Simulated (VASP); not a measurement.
## Zn3SbP with PBE: from relaxation to properties

Wanted: the relaxed cell of Zn3SbP and its properties. The steps: rough relaxation of the start cell, relaxing cell and atoms (PBE), single point with fields (PBE), bands along the symmetry lines (PBE), density of states (PBE), field gradients at the nuclei (PBE) and band structure (TB-mBJ). The cell is invented: it takes the structure of a Materials Project entry for Ca3SbP (space group 221 there), with some of its atoms replaced by other elements, volume scaled by an estimate. It may not be a known or stable phase. Left out of this account: 1 further run (relaxation: a spoilt try).

Method: PBE; plane waves and PAW (Sb, Zn, P), in the first sound run; inputs show where later runs differ, in VASP 6.6.1.

Report form: the programs' logs are mostly left out.

### Step 1. The starting structure

Before any relaxation, the start is as follows. The structure is cubic, space group Pm-3m (No. 221). Conventional cell: a = 4.953 Å, b = 4.953 Å, c = 4.953 Å, α = 90.00°, β = 90.00°, γ = 90.00°. Nearest to Sb lie 12 Zn at 3.50 Å. Nearest to Zn lie 2 P at 2.48 Å. Nearest to P lie 6 Zn at 2.48 Å. It derives from Ca3SbP. it takes the structure of a Materials Project entry for Ca3SbP (space group 221 there), with some of its atoms replaced by other elements, volume scaled by an estimate. Farther neighbours are not listed.

Structure file:

```
Sb Zn P
1.0
     4.95329    0.00000    0.00000
     0.00000    4.95329    0.00000
     0.00000    0.00000    4.95329
Sb Zn P
1 3 1
Direct
  0.00000 0.00000 0.00000
  0.00000 0.50000 0.50000
  0.50000 0.00000 0.50000
  0.50000 0.50000 0.00000
  0.50000 0.50000 0.50000
```

### Step 2. Rough relaxation of the start cell

The start is only an estimate, so a cheap relaxation brings it near a minimum before any careful run. PBE, the usual starting point, adds the gradient of the density.

INCAR

```
SYSTEM = Zn3SbP
PREC = Normal
ENCUT = 400
EDIFF = 1E-05
NELM = 60
ISMEAR = -1
SIGMA = 0.05
LREAL = .FALSE.
ALGO = Fast
GGA = PE
NBANDS = 29
LORBIT = 11
LWAVE = .FALSE.
LCHARG = .FALSE.
KPAR = 2
IBRION = 2
NSW = 40
ISIF = 3
EDIFFG = -0.04
```

POSCAR

```
Zn3SbP
1.0
    4.9532850000      0.0000000000      0.0000000000
    0.0000000000      4.9532850000      0.0000000000
    0.0000000000      0.0000000000      4.9532850000
Sb Zn P
1 3 1
Direct
    0.0000000000      0.0000000000      0.0000000000
    0.0000000000      0.5000000000      0.5000000000
    0.5000000000      0.0000000000      0.5000000000
    0.5000000000      0.5000000000      0.0000000000
    0.5000000000      0.5000000000      0.5000000000
```

KPOINTS

```
Automatic mesh
0
Gamma
4 4 4
0 0 0
```

PAW data sets: Sb, Zn and P (PBE family, release 64).

Launch:

```sh
> mpirun -np 2 vasp_std
```

It took 18 s on 2 MPI ranks of Intel Xeon Platinum 8259CL at 2.50GHz (Skylake/Cascade Lake), shared host; peak memory 0.29 GiB; 34 s of CPU time.

The k-mesh is coarse for a metal. This relaxation is a rough one on cheap settings, only to bring the start near its minimum. After so large a change of volume the plane waves of the start cell no longer fit, so the final stress carries a basis-set error. The run keeps the 48 symmetry operations of its start, so it cannot find a distortion of lower symmetry.

Relaxation path:

| step | energy less that of the first step (eV) | largest force (eV/Å) | pressure (GPa) | volume (Å³) |
| --- | --- | --- | --- | --- |
| 1 | 0.0000 | 0.0000 | -5.83 | 121.53 |
| 2 | -0.3634 | 0.0000 | -0.98 | 106.63 |
| 3 | -0.3706 | 0.0000 | -0.58 | 105.04 |
| 4 | -0.3593 | 0.0000 | 1.56 | 101.90 |
| 5 | -0.3709 | 0.0000 | -0.06 | 104.17 |

| conventional cell, symmetrised | before | after | change |
| --- | --- | --- | --- |
| a (Å) | 4.953 | 4.705 | -5.0 % |
| b (Å) | 4.953 | 4.705 | -5.0 % |
| c (Å) | 4.953 | 4.705 | -5.0 % |
| volume (Å³/atom) | 24.31 | 20.83 | -14.3 % |

The relaxed structure:

```xyz
5
Lattice="4.7052 0.0000 0.0000 0.0000 4.7052 0.0000 0.0000 0.0000 4.7052" Properties=species:S:1:pos:R:3 pbc="T T T"
Sb    0.0000    0.0000    0.0000
Zn    0.0000    2.3526    2.3526
Zn    2.3526    0.0000    2.3526
Zn    2.3526    2.3526    0.0000
P     2.3526    2.3526    2.3526
```

This step gave:

```
electrons                       : 46
bands                           : 29
irreducible k-points            : 10
symmetry operations             : 48
free energy (TOTEN)             : -11.49 eV
energy at zero smearing         : -11.47 eV
Fermi energy                    : 3.921 eV
pressure                        : -0.06094 GPa
metallic                        : yes
SCF cycles over all ionic steps : 47
```

It ends with forces that vanish by symmetry and a pressure of -0.06 GPa.

### Step 3. Relaxing cell and atoms (PBE)

Properties are meant for the cell that this level of theory prefers, so cell and atoms are relaxed first (ISIF = 3) until forces and stress are small; EDIFFG sets the threshold.

INCAR

```
SYSTEM = Zn3SbP
PREC = Accurate
ENCUT = 400
EDIFF = 1E-06
NELM = 100
ISMEAR = -1
SIGMA = 0.05
LREAL = .FALSE.
ALGO = Normal
GGA = PE
NBANDS = 29
LORBIT = 11
LWAVE = .FALSE.
LCHARG = .FALSE.
KPAR = 2
IBRION = 2
NSW = 60
ISIF = 3
EDIFFG = -0.01
```

POSCAR, as its differences from that of step 2:

```diff
@@ -2,5 +2,5 @@
 1.0
-    4.9532850000      0.0000000000      0.0000000000
-    0.0000000000      4.9532850000      0.0000000000
-    0.0000000000      0.0000000000      4.9532850000
+    4.7051934959      0.0000000000      0.0000000000
+    0.0000000000      4.7051934959      0.0000000000
+    0.0000000000      0.0000000000      4.7051934959
 Sb Zn P
```

KPOINTS

```
Automatic mesh
0
Gamma
5 5 5
0 0 0
```

Launch:

```sh
> mpirun -np 2 vasp_std
```

It took 12 s on 2 MPI ranks; peak memory 0.35 GiB.

Step by step:

| step | energy less that of the first step (eV) | largest force (eV/Å) | pressure (GPa) | volume (Å³) |
| --- | --- | --- | --- | --- |
| 1 | 0.0000 | 0.0000 | 0.24 | 104.17 |
| 2 | -0.0004 | 0.0000 | 0.00 | 104.64 |

| conventional cell, symmetrised | before | after | change |
| --- | --- | --- | --- |
| a (Å) | 4.705 | 4.712 | +0.2 % |
| b (Å) | 4.705 | 4.712 | +0.2 % |
| c (Å) | 4.705 | 4.712 | +0.2 % |
| volume (Å³/atom) | 20.83 | 20.93 | +0.5 % |

Final coordinates:

```xyz
5
Lattice="4.7123 0.0000 0.0000 0.0000 4.7123 0.0000 0.0000 0.0000 4.7123" Properties=species:S:1:pos:R:3 pbc="T T T"
Sb    0.0000    0.0000    0.0000
Zn    0.0000    2.3561    2.3561
Zn    2.3561    0.0000    2.3561
Zn    2.3561    2.3561    0.0000
P     2.3561    2.3561    2.3561
```

This step gave:

```yaml
free_energy_toten: -11.40 eV
energy_at_zero_smearing: -11.38 eV
fermi_energy: 3.894 eV
pressure: 0.004034 GPa
scf_cycles_over_all_ionic_steps: 20
```

It ends with forces that vanish by symmetry and a pressure of 0.00 GPa.

### Step 4. Single point with fields (PBE)

A single point on the relaxed cell gives a clean self-consistent state, with density, ELF and potential written out.

INCAR, as its differences from that of step 3:

```diff
@@ -13,7 +13,5 @@
 LWAVE = .FALSE.
-LCHARG = .FALSE.
-KPAR = 2
-IBRION = 2
-NSW = 60
-ISIF = 3
-EDIFFG = -0.01
+LCHARG = .TRUE.
+ISIF = 2
+LELF = .TRUE.
+LVHAR = .TRUE.
```

POSCAR, as its differences from that of step 3:

```diff
@@ -2,5 +2,5 @@
 1.0
-    4.7051934959      0.0000000000      0.0000000000
-    0.0000000000      4.7051934959      0.0000000000
-    0.0000000000      0.0000000000      4.7051934959
+    4.7122531492      0.0000000000      0.0000000000
+    0.0000000000      4.7122531492      0.0000000000
+    0.0000000000      0.0000000000      4.7122531492
 Sb Zn P
```

KPOINTS is that of step 3.

Launch:

```sh
> mpirun -np 2 vasp_std
```

Run time: 8.4 s. Hardware: 2 MPI ranks; peak memory 0.29 GiB; 16 s of CPU time.

This step gave:

- SCF cycles: 13
- bands: 30
- free energy (TOTEN): -11.41 eV
- pressure: -0.01394 GPa

Valence electrons inside each PAW sphere by angular momentum. Sphere charges, by row:

| atom | s (e) | p (e) | d (e) | tot (e) |
| --- | --- | --- | --- | --- |
| Sb1 | 1.191 | 1.15 | 0.013 | 2.355 |
| Zn2 | 0.6 | 0.332 | 9.759 | 10.69 |
| Zn3 | 0.6 | 0.332 | 9.759 | 10.69 |
| Zn4 | 0.6 | 0.332 | 9.759 | 10.69 |
| P5 | 1.046 | 1.49 | 0 | 2.536 |

Electrostatic potential energy in the ac plane at fractional y = 0.500, with atoms of Zn and P within 0.2 Å of it. With pseudopotentials it is smooth inside the atoms' cores, unlike the true potential.

Ten even steps from '0' (-76 eV) to '9' (4 eV), each cell a mean:
```
99998888889999
99999888889999
99999988899999
99999988999999
88899865789988
88898510279888
88888300058888
88888400168888
88899743589988
88999988899998
99999988999999
99999888889999
99998888889999
99998888889999
```
Columns run along a (4.7 Å; values clipped at the 3rd and 97th percentile), rows up along c (4.7 Å). Atoms in or near the plane, at fractional coordinates: Zn at (0.00, 0.50), Zn at (0.50, 0.00), P at (0.50, 0.50).

ELF in the ac plane at fractional y = 0.500, with atoms of Zn and P within 0.2 Å of it. It is the smooth field of the valence electrons, not physical close to the nuclei.

Values, 14 rows by 14 columns, each cell a mean:
```
0.12 0.12 0.13 0.16 0.20 0.13 0.03 0.01 0.06 0.18 0.18 0.15 0.12 0.12
0.13 0.12 0.12 0.16 0.19 0.20 0.15 0.13 0.18 0.21 0.17 0.14 0.12 0.12
0.16 0.15 0.14 0.16 0.23 0.28 0.32 0.33 0.30 0.26 0.21 0.14 0.14 0.15
0.18 0.17 0.18 0.24 0.41 0.58 0.67 0.69 0.64 0.52 0.32 0.21 0.17 0.18
0.16 0.19 0.21 0.36 0.62 0.75 0.80 0.80 0.78 0.71 0.52 0.26 0.21 0.18
0.04 0.10 0.23 0.42 0.74 0.76 0.62 0.54 0.69 0.78 0.64 0.30 0.18 0.06
0.07 0.04 0.21 0.45 0.79 0.74 0.38 0.21 0.54 0.80 0.69 0.33 0.13 0.01
0.01 0.06 0.22 0.44 0.77 0.75 0.50 0.38 0.62 0.80 0.67 0.32 0.15 0.03
0.11 0.16 0.22 0.38 0.68 0.77 0.75 0.74 0.76 0.75 0.58 0.28 0.20 0.13
0.20 0.19 0.19 0.30 0.50 0.68 0.77 0.79 0.74 0.62 0.41 0.23 0.19 0.20
0.16 0.16 0.15 0.18 0.30 0.38 0.44 0.45 0.42 0.36 0.24 0.16 0.16 0.16
0.14 0.13 0.12 0.15 0.19 0.22 0.22 0.21 0.23 0.21 0.18 0.14 0.12 0.13
0.12 0.12 0.13 0.16 0.19 0.16 0.06 0.04 0.10 0.19 0.17 0.15 0.12 0.12
0.11 0.12 0.14 0.16 0.20 0.11 0.01 0.07 0.04 0.16 0.18 0.16 0.13 0.12
```
Columns run along a (4.7 Å), rows up along c (4.7 Å). Atoms in or near the plane, at fractional coordinates: Zn at (0.00, 0.50), Zn at (0.50, 0.00), P at (0.50, 0.50).

Valence density in the ac plane at fractional y = 0.500, with atoms of Zn and P within 0.2 Å of it. It is the smooth field of the valence electrons, not physical close to the nuclei.

Ten steps, logarithmic in the rise over the least value, from '0' (0 e/Å³) to '9' (17 e/Å³), each cell a mean:
```
11123689742211
11122466532111
21122233322212
22222233322222
54222333332234
87433333333357
98533320333369
97433332333368
65323333332246
32222333322223
22222233322222
11122345422111
11122578742111
11123699852211
```
Columns run along a (4.7 Å), rows up along c (4.7 Å). Atoms in or near the plane, at fractional coordinates: Zn at (0.00, 0.50), Zn at (0.50, 0.00), P at (0.50, 0.50).

In this run the pressure is -0.01 GPa, small enough to go on.

### Step 5. Bands along the symmetry lines (PBE)

Levels along the symmetry lines show where the bands peak and cross; KPOINTS_OPT computes them in the converged potential.

INCAR

```
SYSTEM = Zn3SbP
PREC = Accurate
ENCUT = 400
EDIFF = 1E-06
NELM = 100
ISMEAR = -1
SIGMA = 0.05
LREAL = .FALSE.
ALGO = Normal
GGA = PE
NBANDS = 38
LORBIT = 11
LWAVE = .FALSE.
LCHARG = .FALSE.
KPAR = 2
```

POSCAR is that of step 4.

KPOINTS is that of step 4.

KPOINTS_OPT

```
Line mode
16
Line-mode
Reciprocal
  0.00000000   0.00000000   0.00000000 GAMMA
  0.00000000   0.50000000   0.00000000 X

  0.00000000   0.50000000   0.00000000 X
  0.50000000   0.50000000   0.00000000 M

  0.50000000   0.50000000   0.00000000 M
  0.00000000   0.00000000   0.00000000 GAMMA

  0.00000000   0.00000000   0.00000000 GAMMA
  0.50000000   0.50000000   0.50000000 R

  0.50000000   0.50000000   0.50000000 R
  0.00000000   0.50000000   0.00000000 X

  0.50000000   0.50000000   0.00000000 M
  0.50000000   0.50000000   0.50000000 R
```

Launch:

```sh
> mpirun -np 2 vasp_std
```

Run time: 48 s. Hardware: 2 MPI ranks; peak memory 0.39 GiB.

Spin-orbit coupling is off here; with elements this heavy it splits and shifts levels by tenths of an eV or more.

This step gave:

```yaml
scf_cycles: 12
bands: 38
pressure: -0.01757 GPa
```

Electronic bands along the path, in eV, zero at the Fermi level; # counts the bands kept:

| point | #19 | #20 | #21 | #22 | #23 | #24 | #25 | #26 |
| --- | --- | --- | --- | --- | --- | --- | --- | --- |
| Γ | -4.24 | -1.38 | -1.38 | 0.10 | 0.10 | 0.10 | 0.78 | 5.30 |
| 0.47 of the way | -3.94 | -1.80 | -1.19 | -0.14 | -0.14 | 0.67 | 2.77 | 3.60 |
| X | -3.49 | -2.84 | -0.90 | -0.61 | -0.61 | 2.41 | 3.74 | 4.51 |
| 0.47 of the way | -3.28 | -1.76 | -0.69 | -0.29 | 0.28 | 2.53 | 2.54 | 3.31 |
| M | -2.98 | -1.03 | -0.09 | -0.09 | 0.37 | 0.94 | 2.34 | 2.34 |
| 0.47 of the way | -3.54 | -2.01 | -0.13 | -0.10 | 0.22 | 1.70 | 1.89 | 3.12 |
| Γ | -4.24 | -1.38 | -1.38 | 0.10 | 0.10 | 0.10 | 0.78 | 5.30 |
| 0.53 of the way | -4.48 | -1.26 | -1.26 | -0.20 | 1.50 | 1.50 | 1.99 | 4.05 |
| R | -4.60 | -3.03 | -3.03 | -3.03 | 4.81 | 4.81 | 4.81 | 5.61 |
| 0.47 of the way | -4.31 | -2.24 | -1.04 | -0.38 | 1.52 | 1.61 | 2.52 | 4.91 |
| X | -3.49 | -2.84 | -0.90 | -0.61 | -0.61 | 2.41 | 3.74 | 4.51 |
| jump to M | -2.98 | -1.03 | -0.09 | -0.09 | 0.37 | 0.94 | 2.34 | 2.34 |
| 0.47 of the way | -4.07 | -1.79 | -1.55 | -1.55 | 1.19 | 3.62 | 3.62 | 3.66 |
| R | -4.60 | -3.03 | -3.03 | -3.03 | 4.81 | 4.81 | 4.81 | 5.61 |

Of the projections kept (Sb, Zn, P), the largest for each band there; the rest of the weight can lie on other orbitals:

| point | #19 | #20 | #21 | #22 | #23 | #24 | #25 | #26 |
| --- | --- | --- | --- | --- | --- | --- | --- | --- |
| Γ | P 0.53 | Zn 0.99 | Zn 0.99 | Sb 0.64 | Sb 0.65 | Sb 0.64 | Zn 0.48 | Zn 1.00 |
| X | P 0.54 | Zn 0.51 | Zn 1.00 | Sb 0.71 | Sb 0.71 | Zn 0.87 | Zn 0.58 | P 0.51 |
| M | P 0.53 | Zn 0.84 | Sb 0.45 | Sb 0.45 | Sb 0.88 | Zn 0.65 | Zn 0.92 | Zn 0.92 |
| Γ | P 0.53 | Zn 0.99 | Zn 0.99 | Sb 0.64 | Sb 0.64 | Sb 0.64 | Zn 0.48 | Zn 1.00 |
| R | Zn 0.84 | Sb 0.57 | Sb 0.57 | Sb 0.57 | P 0.55 | P 0.55 | P 0.55 | Zn 1.00 |
| X | P 0.54 | Zn 0.51 | Zn 1.00 | Sb 0.71 | Sb 0.71 | Zn 0.87 | Zn 0.58 | P 0.51 |

There is no gap at this level.

### Step 6. Density of states (PBE)

Here the states are counted by energy and projected on the atoms. The mesh is finer than in the run before.

INCAR, as its differences from that of step 5:

```diff
@@ -5,3 +5,3 @@
 NELM = 100
-ISMEAR = -1
+ISMEAR = -5
 SIGMA = 0.05
@@ -15 +15,2 @@
 KPAR = 2
+NEDOS = 2001
```

POSCAR is that of step 5.

KPOINTS

```
Automatic mesh
0
Gamma
7 7 7
0 0 0
```

Launch:

```sh
> mpirun -np 2 vasp_std
```

The job ended after 18 s (2 MPI ranks; peak memory 0.38 GiB; 35 s of CPU time).

With tetrahedra the forces and stress of a metal are not exact derivatives of the energy.

This step gave:

```yaml
scf_cycles: 14
irreducible_k_points: 20
free_energy_toten: -11.48 eV
fermi_energy: 3.789 eV
pressure: 0.06786 GPa
dos_at_the_fermi_level: 5.539 states/eV/cell
```

The density of states has structure finer than the step of the table below, so its rows give means over 1 eV, whole bins alone (the curve runs from -12.0 to 5.42 eV). Peaks (eV: height): total -7.3: 21.9, -7.0: 73.8; Zn s -4.9: 0.977, -0.5: 0.404, 0.0: 0.631, 2.0: 0.530; Sb p -1.4: 0.521, -0.1: 1.14, 4.0: 0.298, 5.1: 0.320; Zn p 2.0: 0.584, 2.7: 0.543, 4.0: 0.926, 5.1: 0.664; Zn d -7.3: 20.1, -7.0: 71.2.

States under -12.0 eV and over 5.4 eV are left out. Table of density of states by energy, zero at the Fermi level; means over each step; values in states/eV/cell:

| energy (eV) | total | Zn s | Sb p | Zn p | Zn d | Sb s | P s |
| --- | --- | --- | --- | --- | --- | --- | --- |
| -11 | 0.304 | 0.0120 | 5.1e-5 | 0.0224 | 0.0139 | 8.1e-5 | 0.140 |
| -10 | 0 | 0 | 0 | 0 | 0 | 0 | 0 |
| -9 | 1.69 | 0.0458 | 7.3e-4 | 0.0240 | 0.138 | 0.729 | 0.0150 |
| -8 | 3.32 | 0.0973 | 0.00167 | 0.0183 | 2.37 | 0.160 | 0.00542 |
| -7 | 26.9 | 0.0586 | 0.0220 | 0.0532 | 25.4 | 0.0900 | 0.0410 |
| -6 | 0.186 | 0.00337 | 6.7e-4 | 0.00350 | 0.132 | 0.0138 | 0.00712 |
| -5 | 2.87 | 0.561 | 0.0829 | 0.103 | 0.546 | 0.0884 | 0.0171 |
| -4 | 2.67 | 0.341 | 0.0357 | 0.250 | 0.286 | 0.0856 | 0.0170 |
| -3 | 0.519 | 0.0263 | 0.0105 | 0.0713 | 0.0462 | 0.00149 | 0.00169 |
| -2 | 1.31 | 0.102 | 0.187 | 0.0928 | 0.0730 | 0.00755 | 0.0488 |
| -1 | 2.47 | 0.246 | 0.369 | 0.165 | 0.127 | 0.0121 | 0.0483 |
| 0 | 3.37 | 0.403 | 0.620 | 0.204 | 0.125 | 0.00851 | 0.0160 |
| 1 | 0.835 | 0.170 | 0.0835 | 0.0739 | 0.0216 | 0.00296 | 0.0129 |
| 2 | 2.11 | 0.288 | 0.0954 | 0.317 | 0.0569 | 0.0549 | 0.0407 |
| 3 | 2.27 | 0.167 | 0.119 | 0.371 | 0.0840 | 0.0425 | 0.0324 |
| 4 | 2.95 | 0.166 | 0.188 | 0.541 | 0.104 | 0.0230 | 0.0259 |

The finer mesh and the other smearing move the Fermi level by -0.11 eV from the 5×5×5 run, one measure of the sampling error in the zero of the bands above. Of the states within 0.3 eV of the Fermi level, the largest shares in the PAW spheres are Sb p 19 %, Zn s 11 % and Zn p 6 %. The rest lies in smaller channels or between the spheres.

(Part 1 of 2 ends here.)

[Lines on the potential files, build, host, timing and source positions are cut from VASP's logs without a mark.]

[Logs are printed without paths, hosts, clocks, repeated set-up lines and the standing remarks that a program may print on its own settings, such as how far it seeks lower states.]

[Hosts, paths, dates, database ids (printed as entryN), source tags and the programs' standing remarks are cut or masked in the printed files.]

[A measured line is paired with the nearest computed mode of its activity, which favours agreement.]

[In band tables of VASP the shares of atoms and orbitals are scaled to a sum of 1 inside the atoms' spheres.]
